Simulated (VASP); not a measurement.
# HfRu3 (Pm-3m) in VASP: notebook

HfRu3 is run at these levels: PBEsol; tasks: single point, relaxation of cell and atoms.

Everything below comes from runs of VASP 6.6.1. Logs are shortened: lines on timing, memory, paths and dates and some standing lists are left out, and cuts for length are marked.

## Step 1: The cell of the first run

Symmetry: Pm-3m, No. 221, cubic system. Conventional cell: a = 3.902 Å, b = 3.902 Å, c = 3.902 Å, α = 90.00°, β = 90.00°, γ = 90.00°. Within 3.6 Å of Hf (site symmetry m-3m) lie 12 Ru at 2.76 Å. Ru (site symmetry 4/mmm) has 4 Hf at 2.76 Å and 8 Ru at 2.76 Å within 3.6 Å.

## Step 2: Single point, PBEsol

Input file INCAR:

```
SYSTEM = HfRu3
PREC = Accurate
ENCUT = 520
EDIFF = 1E-7
ISMEAR = -1
SIGMA = 0.05
LREAL = .False.
LASPH = .True.
NELM = 80
ALGO = Normal
ISIF = 2
LWAVE = .False.
LCHARG = .True.
GGA = PS
LELF = .True.
LVHAR = .True.
NBANDS = 34
```

Input file KPOINTS:

```
Automatic mesh
0
Gamma
  6 6 6
  0 0 0
```

Input file POSCAR:

```
HfRu3
1.0
    3.9020609058      0.0000000000      0.0000000000
    0.0000000000      3.9020609058      0.0000000000
    0.0000000000      0.0000000000      3.9020609058
Hf Ru
1 3
Direct
    0.0000000000      0.0000000000      0.0000000000
    0.5000000000      0.5000000000      0.0000000000
    0.5000000000      0.0000000000      0.5000000000
    0.0000000000      0.5000000000      0.5000000000
```

Potentials or basis: VASP PAW PBE potentials, release 64 (Hf_pv, Ru_pv).

Started as:

```console
cat potpaw_PBE.64/Hf_pv/POTCAR potpaw_PBE.64/Ru_pv/POTCAR > POTCAR
mpirun -np 1 vasp_std > vasp.out
```

OUTCAR:

```text
SYSTEM = HfRu3
   PREC = Accurate
   ENCUT = 520
   EDIFF = 1E-7
   ISMEAR = -1
   LREAL = .False.
   LASPH = .True.
   NELM = 80
   ISIF = 2
   GGA = PS

 ion  position               nearest neighbor table
   1  0.000  0.000  0.000-   2 2.76   3 2.76   4 2.76   3 2.76   4 2.76   2 2.76   4 2.76   4 2.76
                             2 2.76   3 2.76   3 2.76   2 2.76
   2  0.500  0.500  0.000-   1 2.76   3 2.76   4 2.76   3 2.76   4 2.76   1 2.76   3 2.76   3 2.76
                             1 2.76   4 2.76   4 2.76   1 2.76
   3  0.500  0.000  0.500-   1 2.76   2 2.76   4 2.76   1 2.76   2 2.76   2 2.76   4 2.76   2 2.76
                             1 2.76   4 2.76   1 2.76   4 2.76
   4  0.000  0.500  0.500-   1 2.76   2 2.76   3 2.76   1 2.76   2 2.76   1 2.76   3 2.76   1 2.76
                             2 2.76   3 2.76   2 2.76   3 2.76

  LATTYP: Found a simple cubic cell.
 ALAT       =     3.9020609058

  Lattice vectors:

 A1 = (   3.9020609058,   0.0000000000,   0.0000000000)
 A2 = (   0.0000000000,   3.9020609058,   0.0000000000)
 A3 = (   0.0000000000,   0.0000000000,   3.9020609058)

Analysis of symmetry for initial positions (statically):
=====================================================================
 Subroutine PRICEL returns:
 Original cell was already a primitive cell.

 Routine SETGRP: Setting up the symmetry group for a
 simple cubic supercell.

 Subroutine GETGRP returns: Found 48 space group operations
 (whereof 48 operations were pure point group operations)
 out of a pool of 48 trial point group operations.

The static configuration has the point symmetry O_h .

Analysis of symmetry for dynamics (positions and initial velocities):
=====================================================================
 Subroutine PRICEL returns:
 Original cell was already a primitive cell.

 Routine SETGRP: Setting up the symmetry group for a
 simple cubic supercell.

 Subroutine GETGRP returns: Found 48 space group operations
 (whereof 48 operations were pure point group operations)
 out of a pool of 48 trial point group operations.

The dynamic configuration has the point symmetry O_h .

 Subroutine INISYM returns: Found 48 space group operations
 (whereof 48 operations are pure point group operations),
 and found     1 'primitive' translations

----------------------------------------------------------------------------------------

                                     Primitive cell

  volume of cell :      59.4131

  direct lattice vectors                    reciprocal lattice vectors
     3.902060906  0.000000000  0.000000000     0.256274831  0.000000000  0.000000000
     0.000000000  3.902060906  0.000000000     0.000000000  0.256274831  0.000000000
     0.000000000  0.000000000  3.902060906     0.000000000  0.000000000  0.256274831

  length of vectors
     3.902060906  3.902060906  3.902060906     0.256274831  0.256274831  0.256274831

  position of ions in fractional coordinates (direct lattice)
     0.000000000  0.000000000  0.000000000
     0.500000000  0.500000000  0.000000000
     0.500000000  0.000000000  0.500000000
     0.000000000  0.500000000  0.500000000

  ion indices of the primitive-cell ions
   primitive index   ion index
                 1           1
                 2           2
                 3           3
                 4           4

----------------------------------------------------------------------------------------

 KPOINTS: Automatic mesh

Automatic generation of k-mesh.
 Grid dimensions read from file:
 generate k-points for:    6    6    6

 Generating k-lattice:

  Cartesian coordinates                     Fractional coordinates (reciprocal lattice)
     0.042712472  0.000000000  0.000000000     0.166666667  0.000000000  0.000000000
     0.000000000  0.042712472  0.000000000     0.000000000  0.166666667  0.000000000
     0.000000000  0.000000000  0.042712472     0.000000000  0.000000000  0.166666667

  Length of vectors
     0.042712472  0.042712472  0.042712472

  Shift w.r.t. Gamma in fractional coordinates (k-lattice)
     0.000000000  0.000000000  0.000000000

 Subroutine IBZKPT returns following result:
 ===========================================

 Found     20 irreducible k-points:

 Following reciprocal coordinates:
            Coordinates               Weight
  0.000000  0.000000  0.000000      1.000000
  0.166667  0.000000  0.000000      6.000000
  0.333333  0.000000  0.000000      6.000000
  0.500000  0.000000  0.000000      3.000000
  0.166667  0.166667  0.000000     12.000000
  0.333333  0.166667  0.000000     24.000000
[... 12 lines left out ...]
  0.500000  0.500000  0.333333      6.000000
  0.500000  0.500000  0.500000      1.000000
   k-points           NKPTS =     20   k-points in BZ     NKDIM =     20   number of bands    NBANDS=     34
   number of dos      NEDOS =    301   number of ions     NIONS =      4
   total plane-waves  NPLWV =  27000
   dimension x,y,z NGX =    30 NGY =   30 NGZ =   30
   dimension x,y,z NGXF=    60 NGYF=   60 NGZF=   60
   ions per type =               1   3
   NGX,Y,Z   is equivalent  to a cutoff of  12.78, 12.78, 12.78 a.u.
   NGXF,Y,Z  is equivalent  to a cutoff of  25.56, 25.56, 25.56 a.u.
 SYSTEM =  HfRu3
   PREC   = accura    normal or accurate (medium, high low for compatibility)
   ISTART =      0    job   : 0-new  1-cont  2-samecut
   ICHARG =      2    charge: 1-file 2-atom 10-const
   ISPIN  =      1    spin polarized calculation?
   LNONCOLLINEAR =      F non collinear calculations
   LSORBIT =      F    spin-orbit coupling
   LASPH  =      T    aspherical Exc in radial PAW
   ENCUT  =  520.0 eV  38.22 Ry    6.18 a.u.   7.26  7.26  7.26*2*pi/ulx,y,z
   NELM   =     80;   NELMIN=  2; NELMDL= -5     # of ELM steps
   EDIFF  = 0.1E-06   stopping-criterion for ELM
   LREAL  =      F    real-space projection
   EDIFFG = 0.1E-05   stopping-criterion for IOM
   NSW    =      0    number of steps for IOM
   IBRION =     -1    ionic relax: 0-MD 1-quasi-New 2-CG
   NFREE  =      0    steps in history (QN), initial steepest desc. (CG)
   ISIF   =      2    stress and relaxation
   ISYM   =      2    0-nonsym 1-usesym 2-fastsym
   POTIM  = 0.5000    time-step for ionic-motion
   TEBEG  =    0.0;   TEEND  =   0.0 temperature during run
   PSTRESS=    0.0 pullay stress
   NELECT =      52.0000    total number of electrons
   NUPDOWN=      -1.0000    fix difference up-down
   EMIN   =  10.00;   EMAX   =-10.00  energy-range for DOS
   EFERMI =   0.00;   METHOD = LEGACY
   ISMEAR =    -1;   SIGMA  =   0.05  broadening in eV -4-tet -1-fermi 0-gaus
   EFERMI_NEDOS =   21; number of points for ismear=-14 and -15
   IALGO  =     38    algorithm
   IMIX   =      4    mixing-type and parameters
     AMIX     =   0.40;   BMIX     =  1.00
     AMIX_MAG =   1.60;   BMIX_MAG =  1.00
  volume/ion in A,a.u.               =      14.85       100.23
  Fermi-wavevector in a.u.,A,eV,Ry     =   1.565964  2.959244 33.364815  2.452245
  Thomas-Fermi vector in A             =   2.668363
   LORBIT       =      0    0 simple, 1 ext, 2 COOP (PROOUT), +10 PAW based schemes
   GGA     = PS    functional components
   LHFCALC =     F    Hartree Fock is set to
   AEXX    =    0.0000 exact exchange contribution
   IVDW    =     0    specifies the selected vdW correction
   LEPSILON=     F    determine dielectric tensor
   LRPA    =     F    only Hartree local field effects (RPA)
 non-spin polarized calculation
  energy-cutoff  :      520.00
  volume of cell :       59.41
 maximum number of plane-waves:      1628
 NGX is ok and might be reduce to    30
   NGX = 15   NGY = 15   NGZ = 15

 number of electron      51.9999986 magnetization

 Free energy of the ion-electron system (eV)
  ---------------------------------------------------
  ext. energy  EPLUGINS =         0.00000000
  ---------------------------------------------------
  free energy    TOTEN  =       -41.76719702 eV

  energy without entropy =      -41.72682886  energy(sigma->0) =      -41.74701294

 E-fermi :  10.1148     XC(G=0): -13.6330

 val. band max:       10.1123738887   @ k =   0.3333   0.1667   0.1667
 cond. band min:      10.1392251011   @ k =   0.5000   0.3333   0.0000
 fundamental gap:      0.0268512124
 Fermi energy:        10.1147522143

 k-point     1 :       0.0000    0.0000    0.0000
  band No.  band energies     occupation
      1     -32.4513      2.00000
      2     -32.4513      2.00000
      3     -32.4513      2.00000
      4     -32.0528      2.00000
      5     -32.0528      2.00000
      6     -32.0528      2.00000
[... 26 lines left out ...]
     33      15.1739      0.00000
     34      16.9274      0.00000

 k-point     2 :       0.1667    0.0000    0.0000
  band No.  band energies     occupation
      1     -32.4305      2.00000
      2     -32.4305      2.00000
      3     -32.4164      2.00000
      4     -32.0601      2.00000
      5     -32.0601      2.00000
      6     -32.0554      2.00000
[... 26 lines left out ...]
     33      15.1161      0.00000
     34      16.8552      0.00000

 k-point     3 :       0.3333    0.0000    0.0000
  band No.  band energies     occupation
      1     -32.3812      2.00000
      2     -32.3812      2.00000
      3     -32.3208      2.00000
      4     -32.0850      2.00000
      5     -32.0850      2.00000
      6     -32.0606      2.00000
[... 26 lines left out ...]
     33      14.2550      0.00000
     34      16.7371      0.00000

 k-point     4 :       0.5000    0.0000    0.0000
  band No.  band energies     occupation
      1     -32.3499      2.00000
      2     -32.3499      2.00000
      3     -32.2109      2.00000
      4     -32.1548      2.00000
      5     -32.1061      2.00000
      6     -32.1061      2.00000
[... 26 lines left out ...]
     33      14.0055      0.00000
     34      16.6882      0.00000

 k-point     5 :       0.1667    0.1667    0.0000
  band No.  band energies     occupation
      1     -32.4423      2.00000
      2     -32.4093      2.00000
      3     -32.3577      2.00000
      4     -32.1035      2.00000
      5     -32.0651      2.00000
      6     -32.0291      2.00000
[... 473 lines left out ...]
 k-point    18 :       0.5000    0.3333    0.3333
  band No.  band energies     occupation
      1     -32.5966      2.00000
      2     -32.3277      2.00000
      3     -32.3219      2.00000
      4     -32.2961      2.00000
      5     -32.0486      2.00000
      6     -31.9900      2.00000
[... 26 lines left out ...]
     33      14.3631      0.00000
     34      15.5750      0.00000

 k-point    19 :       0.5000    0.5000    0.3333
  band No.  band energies     occupation
      1     -32.6303      2.00000
      2     -32.3584      2.00000
      3     -32.3282      2.00000
      4     -32.3282      2.00000
      5     -32.0120      2.00000
      6     -31.9706      2.00000
[... 26 lines left out ...]
     33      14.3827      0.00000
     34      15.4404      0.00000

 k-point    20 :       0.5000    0.5000    0.5000
  band No.  band energies     occupation
      1     -32.6707      2.00000
      2     -32.3625      2.00000
      3     -32.3625      2.00000
      4     -32.3625      2.00000
      5     -31.9705      2.00000
      6     -31.9705      2.00000
[... 26 lines left out ...]
     33      14.6077      0.00000
     34      14.6077      0.00000

------------------------ aborting loop because EDIFF is reached ----------------------------------------

  FORCE on cell =-STRESS in cart. coord.  units (eV):
  Direction    XX          YY          ZZ          XY          YZ          ZX
  --------------------------------------------------------------------------------------
  -------------------------------------------------------------------------------------
  Total       -0.3084881     -0.3084881     -0.3084881     -0.0000000     -0.0000000      0.0000000
  in kB       -8.3189184     -8.3189184     -8.3189184     -0.0000000     -0.0000000      0.0000000
  external PRESSURE =      -8.3189184 kB  Pullay stress =       0.0000000 kB

 VOLUME and BASIS-vectors are now :
 -----------------------------------------------------------------------------
  energy-cutoff  :      520.00
  volume of cell :       59.41
      direct lattice vectors                 reciprocal lattice vectors
     3.902060906  0.000000000  0.000000000     0.256274831  0.000000000  0.000000000
     0.000000000  3.902060906  0.000000000     0.000000000  0.256274831  0.000000000
     0.000000000  0.000000000  3.902060906     0.000000000  0.000000000  0.256274831

 POSITION                                       TOTAL-FORCE (eV/Angst)
 -----------------------------------------------------------------------------------
      0.00000      0.00000      0.00000         0.000000      0.000000      0.000000
      1.95103      1.95103      0.00000         0.000000      0.000000      0.000000
      1.95103      0.00000      1.95103         0.000000      0.000000      0.000000
      0.00000      1.95103      1.95103         0.000000      0.000000      0.000000
 -----------------------------------------------------------------------------------
    total drift:                                0.000000      0.000000     -0.000000

  FREE ENERGIE OF THE ION-ELECTRON SYSTEM (eV)
  ---------------------------------------------------
  free  energy   TOTEN  =       -41.7671970158 eV

  energy  without entropy=      -41.7268288641  energy(sigma->0) =      -41.74701294
```

Run time: 32 s. Hardware: 1 thread of Intel Xeon Platinum 8124M at 3.00GHz (Skylake/Cascade Lake), shared host; peak memory 0.18 GiB.

What came out:

```
Free energy            : -41.7672 eV
Pressure               : -0.8 GPa
Band gap on the k mesh : zero (band 26 reaches 12.40 eV, above the bottom of band 27 at 9.24 eV)
```

Levels at points of the mesh, in eV from the Fermi level:
```tsv
k point	band 24	band 25	band 26	band 27	band 28	band 29
(0.00, 0.00, 0.00)	0.57	1.79	2.29	2.29	2.29	3.98
(0.50, 0.00, 0.00)	-0.74	-0.33	-0.33	-0.29	0.89	2.29
(0.50, 0.50, 0.00)	-1.17	-0.92	-0.87	-0.87	-0.02	0.03
(0.50, 0.50, 0.50)	-1.00	0.91	1.68	1.68	1.68	1.83
```

Caveat: the PAW data sets were made with another functional, which shifts forces and pressure a little; spin-orbit coupling is left out, which moves the levels of the heavy elements.

## Step 3: Relaxation of cell and atoms, PBEsol

This run uses another cell than the first one, of 15.48 Å³/atom, 1.042 times its volume.

Input file INCAR:

```
SYSTEM = HfRu3
ALGO     = Normal         ! electronic algorithm
EDIFF    = 1E-6           ! SCF threshold, eV
EDIFFG   = -0.01          ! ionic threshold
ENCUT    = 600            ! plane-wave cutoff, eV
GGA      = PS             ! functional
IBRION   = 2              ! ionic algorithm
ISIF     = 3              ! what is computed and relaxed
ISMEAR   = -1             ! smearing method
LASPH    = .TRUE.         ! aspherical terms in the spheres
LCHARG   = .FALSE.        ! write CHGCAR
LREAL    = .FALSE.        ! projectors in reciprocal space
LWAVE    = .FALSE.        ! write WAVECAR
NELM     = 60             ! most SCF steps
NSW      = 80             ! ionic steps
PREC     = Accurate       ! precision mode
SIGMA    = 0.05           ! smearing width, eV
```

Input file KPOINTS:

```
k-points
0
G
  6 6 6
  0 0 0
```

Input file POSCAR:

```
HfRu3
1.0
    3.9557730000      0.0000000000      0.0000000000
    0.0000000000      3.9557730000      0.0000000000
    0.0000000000      0.0000000000      3.9557730000
Hf Ru
1 3
Direct
    0.0000000000      0.0000000000      0.0000000000
    0.5000000000      0.5000000000      0.0000000000
    0.5000000000      0.0000000000      0.5000000000
    0.0000000000      0.5000000000      0.5000000000
```

Potentials or basis: VASP PAW PBE potentials, release 64 (Hf_pv, Ru_pv).

Started as:

```console
cat potpaw_PBE.64/Hf_pv/POTCAR potpaw_PBE.64/Ru_pv/POTCAR > POTCAR
mpirun -np 1 vasp_std > vasp.out
```

Wall time 84 s (1 thread of Intel Xeon Platinum 8124M at 3.00GHz (Skylake/Cascade Lake), shared host); peak memory 0.21 GiB.

It converged, with:

```yaml
Free_energy: -41.7712 eV
Relaxed_volume: 14.81 Å³/atom
Relaxed_cell: a = 3.898 Å, b = 3.898 Å, c = 3.898 Å, α = 90.00°, β = 90.00°, γ = 90.00°
Space_group_after_relaxing_to_0.05_Å: Pm-3m (No. 221)
Energy_gained_by_relaxing: 22.7 meV/atom
Ionic_steps: 4
Pressure_after_relaxing: -0.1 GPa
Band_gap_on_the_k_mesh: zero (band 26 reaches 12.45 eV, above the bottom of band 27 at 9.28 eV)
```

Step by step:
```csv
step,energy change (eV),largest force (eV/Å),pressure (GPa),volume (Å³)
1,0.0000,0.0000,-10.41,61.90
2,0.4881,0.0000,34.62,53.32
3,-0.0905,0.0000,-0.44,59.32
4,-0.0907,0.0000,-0.06,59.24
```

Final structure:
```xyz
4
Lattice="3.8982 0.0000 0.0000 0.0000 3.8982 0.0000 0.0000 0.0000 3.8982" Properties=species:S:1:pos:R:3 pbc="T T T"
Hf    0.0000    0.0000    0.0000
Ru    1.9491    1.9491    0.0000
Ru    1.9491    0.0000    1.9491
Ru    0.0000    1.9491    1.9491
```

Levels at points of the mesh, in eV from the Fermi level:
```csv
k point,band 23,band 24,band 25,band 26,band 27,band 28,band 29,band 30
"(0.00, 0.00, 0.00)",0.57,0.57,1.80,2.30,2.30,2.30,3.99,3.99
"(0.50, 0.00, 0.00)",-1.01,-0.75,-0.33,-0.33,-0.29,0.89,2.30,2.40
"(0.50, 0.50, 0.00)",-2.28,-1.17,-0.93,-0.88,-0.88,-0.02,0.03,3.19
"(0.50, 0.50, 0.50)",-1.01,-1.01,0.91,1.69,1.69,1.69,1.84,1.84
```

Caveat: the PAW data sets were made with another functional, which shifts forces and pressure a little; spin-orbit coupling is left out, which moves the levels of the heavy elements.
